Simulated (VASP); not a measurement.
# MnPt3 (Pm-3m) in VASP: a series of runs, part 2 of 2

VASP 6.6.1. The steps go on from the part before.

**4. Single point, r2SCAN, collinear spin, ferromagnetic start**

This run uses another cell than the first one, of 14.09 Å³/atom.

Contents of POSCAR:

```
MnPt3
1.0
    3.8338855327      0.0000000000      0.0000000000
    0.0000000000      3.8338855327      0.0000000000
    0.0000000000      0.0000000000      3.8338855327
Mn Pt
1 3
Direct
    0.0000000000      0.0000000000      0.0000000000
    0.0000000000      0.5000000000      0.5000000000
    0.5000000000      0.0000000000      0.5000000000
    0.5000000000      0.5000000000      0.0000000000
```

Contents of INCAR.step1:

```
SYSTEM = MnPt3
ALGO = Normal
EDIFF = 1E-4
ENCUT = 520
GGA = PE
ISMEAR = -1
ISPIN = 2
LASPH = .TRUE.
LCHARG = .FALSE.
LMAXMIX = 4
LREAL = .FALSE.
LWAVE = .TRUE.
MAGMOM = 2.8 0 0 0
NBANDS = 34
NELM = 150
PREC = Accurate
SIGMA = 0.15
```

Contents of INCAR.step2:

```
SYSTEM = MnPt3
ALGO = Normal
EDIFF = 1E-7
ENCUT = 520
ISIF = 2
ISMEAR = -1
ISPIN = 2
ISTART = 1
LASPH = .TRUE.
LCHARG = .FALSE.
LMAXMIX = 4
LMIXTAU = .TRUE.
LORBIT = 11
LREAL = .FALSE.
LWAVE = .FALSE.
MAGMOM = 2.8 0 0 0
METAGGA = R2SCAN
NBANDS = 34
NELM = 150
PREC = Accurate
SIGMA = 0.15
```

Contents of KPOINTS:

```
k-points
0
G
  6 6 6
  0 0 0
```

Potentials or basis: VASP PAW PBE potentials, release 64 (Mn_pv, Pt).

Command:

```sh
$ cat potpaw_PBE.64/Mn_pv/POTCAR potpaw_PBE.64/Pt/POTCAR > POTCAR
$ cp INCAR.step1 INCAR
$ mpirun -np 1 vasp_std > vasp.out
$ cp INCAR.step2 INCAR
$ mpirun -np 1 vasp_std > vasp.out
```

OUTCAR:

```text
SYSTEM = MnPt3
   EDIFF = 1E-7
   ENCUT = 520
   ISIF = 2
   ISMEAR = -1
   ISPIN = 2
   ISTART = 1
   LASPH = .TRUE.
   LORBIT = 11
   LREAL = .FALSE.
   METAGGA = R2SCAN
   NELM = 150
   PREC = Accurate

 ion  position               nearest neighbor table
   1  0.000  0.000  0.000-   2 2.71   3 2.71   4 2.71   2 2.71   3 2.71   2 2.71   4 2.71   2 2.71
                             3 2.71   4 2.71   3 2.71   4 2.71
   2  0.000  0.500  0.500-   1 2.71   3 2.71   4 2.71   1 2.71   4 2.71   1 2.71   3 2.71   1 2.71
                             3 2.71   4 2.71   4 2.71   3 2.71
   3  0.500  0.000  0.500-   1 2.71   2 2.71   4 2.71   1 2.71   4 2.71   2 2.71   4 2.71   4 2.71
                             1 2.71   2 2.71   1 2.71   2 2.71
   4  0.500  0.500  0.000-   1 2.71   2 2.71   3 2.71   2 2.71   3 2.71   1 2.71   3 2.71   3 2.71
                             1 2.71   2 2.71   2 2.71   1 2.71

  LATTYP: Found a simple cubic cell.
 ALAT       =     3.8338855327

  Lattice vectors:

 A1 = (   3.8338855327,   0.0000000000,   0.0000000000)
 A2 = (   0.0000000000,   3.8338855327,   0.0000000000)
 A3 = (   0.0000000000,   0.0000000000,   3.8338855327)

Analysis of symmetry for initial positions (statically):
=====================================================================
 Subroutine PRICEL returns:
 Original cell was already a primitive cell.

 Routine SETGRP: Setting up the symmetry group for a
 simple cubic supercell.

 Subroutine GETGRP returns: Found 48 space group operations
 (whereof 48 operations were pure point group operations)
 out of a pool of 48 trial point group operations.

The static configuration has the point symmetry O_h .

Analysis of symmetry for dynamics (positions and initial velocities):
=====================================================================
 Subroutine PRICEL returns:
 Original cell was already a primitive cell.

 Routine SETGRP: Setting up the symmetry group for a
 simple cubic supercell.

[... 164 lines left out ...]

 E-fermi :  11.1917     XC(G=0): -14.6929

 val. band max:       11.1743913607   @ k =   0.5000   0.5000   0.3333
 cond. band min:      11.1965243293   @ k =   0.5000   0.1667   0.0000
 fundamental gap:      0.0221329687
 Fermi energy:        11.1916772743

 spin component 1

 k-point     1 :       0.0000    0.0000    0.0000
  band No.  band energies     occupation
      1     -41.1292      1.00000
      2     -41.1292      1.00000
      3     -41.1292      1.00000
      4       0.5905      1.00000
      5       3.3871      1.00000
      6       3.9974      1.00000
[... 709 lines left out ...]
     32      26.8166      0.00000
     33      26.9528      0.00000
 Fermi energy:        11.1916772743

 spin component 2

 k-point     1 :       0.0000    0.0000    0.0000
  band No.  band energies     occupation
      1     -35.5835      1.00000
      2     -35.5835      1.00000
      3     -35.5835      1.00000
      4       0.5794      1.00000
      5       3.5101      1.00000
      6       4.4547      1.00000
[... 709 lines left out ...]
     32      26.7511      0.00000
     33      26.9169      0.00000
 [bands above 33 left out]

------------------------ aborting loop because EDIFF is reached ----------------------------------------

  FORCE on cell =-STRESS in cart. coord.  units (eV):
  Direction    XX          YY          ZZ          XY          YZ          ZX
  --------------------------------------------------------------------------------------
  -------------------------------------------------------------------------------------
  Total        5.9773353      5.9773353      5.9773353      0.0000000      0.0000000     -0.0000000
  in kB      169.9420185    169.9420185    169.9420185      0.0000000      0.0000000     -0.0000000
  external PRESSURE =     169.9420185 kB  Pullay stress =       0.0000000 kB

 VOLUME and BASIS-vectors are now :
 -----------------------------------------------------------------------------
  energy-cutoff  :      520.00
  volume of cell :       56.35
      direct lattice vectors                 reciprocal lattice vectors
     3.833885533  0.000000000  0.000000000     0.260831992  0.000000000  0.000000000
     0.000000000  3.833885533  0.000000000     0.000000000  0.260831992  0.000000000
     0.000000000  0.000000000  3.833885533     0.000000000  0.000000000  0.260831992

 POSITION                                       TOTAL-FORCE (eV/Angst)
 -----------------------------------------------------------------------------------
      0.00000      0.00000      0.00000         0.000000      0.000000      0.000000
      0.00000      1.91694      1.91694         0.000000      0.000000      0.000000
      1.91694      0.00000      1.91694         0.000000      0.000000      0.000000
      1.91694      1.91694      0.00000         0.000000      0.000000      0.000000
 -----------------------------------------------------------------------------------
    total drift:                                0.000000      0.000000     -0.000000

  FREE ENERGIE OF THE ION-ELECTRON SYSTEM (eV)
  ---------------------------------------------------
  free  energy   TOTEN  =      -171.3025625483 eV

  energy  without entropy=     -171.0978338543  energy(sigma->0) =     -171.20019820

 total charge

# of ion       s       p       d       tot
------------------------------------------
    1        0.321   6.268   4.963  11.553
    2        0.705   0.684   8.107   9.496
    3        0.705   0.684   8.107   9.496
    4        0.705   0.684   8.107   9.496
--------------------------------------------------
tot          2.438   8.320  29.283  40.041

 magnetization (x)

# of ion       s       p       d       tot
------------------------------------------
    1        0.018   0.037   3.901   3.956
    2       -0.022  -0.045   0.190   0.122
    3       -0.022  -0.045   0.190   0.122
    4       -0.022  -0.045   0.190   0.122
--------------------------------------------------
tot         -0.048  -0.100   4.470   4.323
```

Run time: 2.9 min. Hardware: 1 thread of AMD EPYC 9R45 (Zen 5), shared host; peak memory 0.2 GiB.

What came out:

| Property | Result |
| --- | --- |
| Free energy | -171.3026 eV |
| Pressure | 17.0 GPa |
| Net moment | 4.43 μB per cell |
| Site moments | Mn +3.96; Pt +0.12 μB |
| Valence electrons inside the program's atomic spheres | Mn 11.55; Pt 9.50 |

Caveat: the cell stands under pressure; the PAW data sets were made with another functional, which shifts forces and pressure a little; spin-orbit coupling is left out, which moves the levels of the heavy elements.

**5. Summary**

```tsv
cell	gap on the mesh (eV)	pressure (GPa)	moment (μB)
a = 3.765 Å, 4 atoms	none	36.4	4.36
a = 3.800 Å, 4 atoms	none	26.0	4.39
a = 3.834 Å, 4 atoms	none	17.0	4.43
```

Alike in all rows: task single point; level r2SCAN; potentials or basis VASP PAW PBE potentials, release 64 (Mn_pv, Pt); spin collinear, ferromagnetic start; k mesh 6 × 6 × 6; cutoff (eV) 520; smearing fermi-dirac 0.15 eV.

Caveats: the cell stands under pressure; the PAW data sets were made with another functional, which shifts forces and pressure a little; spin-orbit coupling is left out, which moves the levels of the heavy elements.

Absolute energies hang on the potentials; compare differences alone.
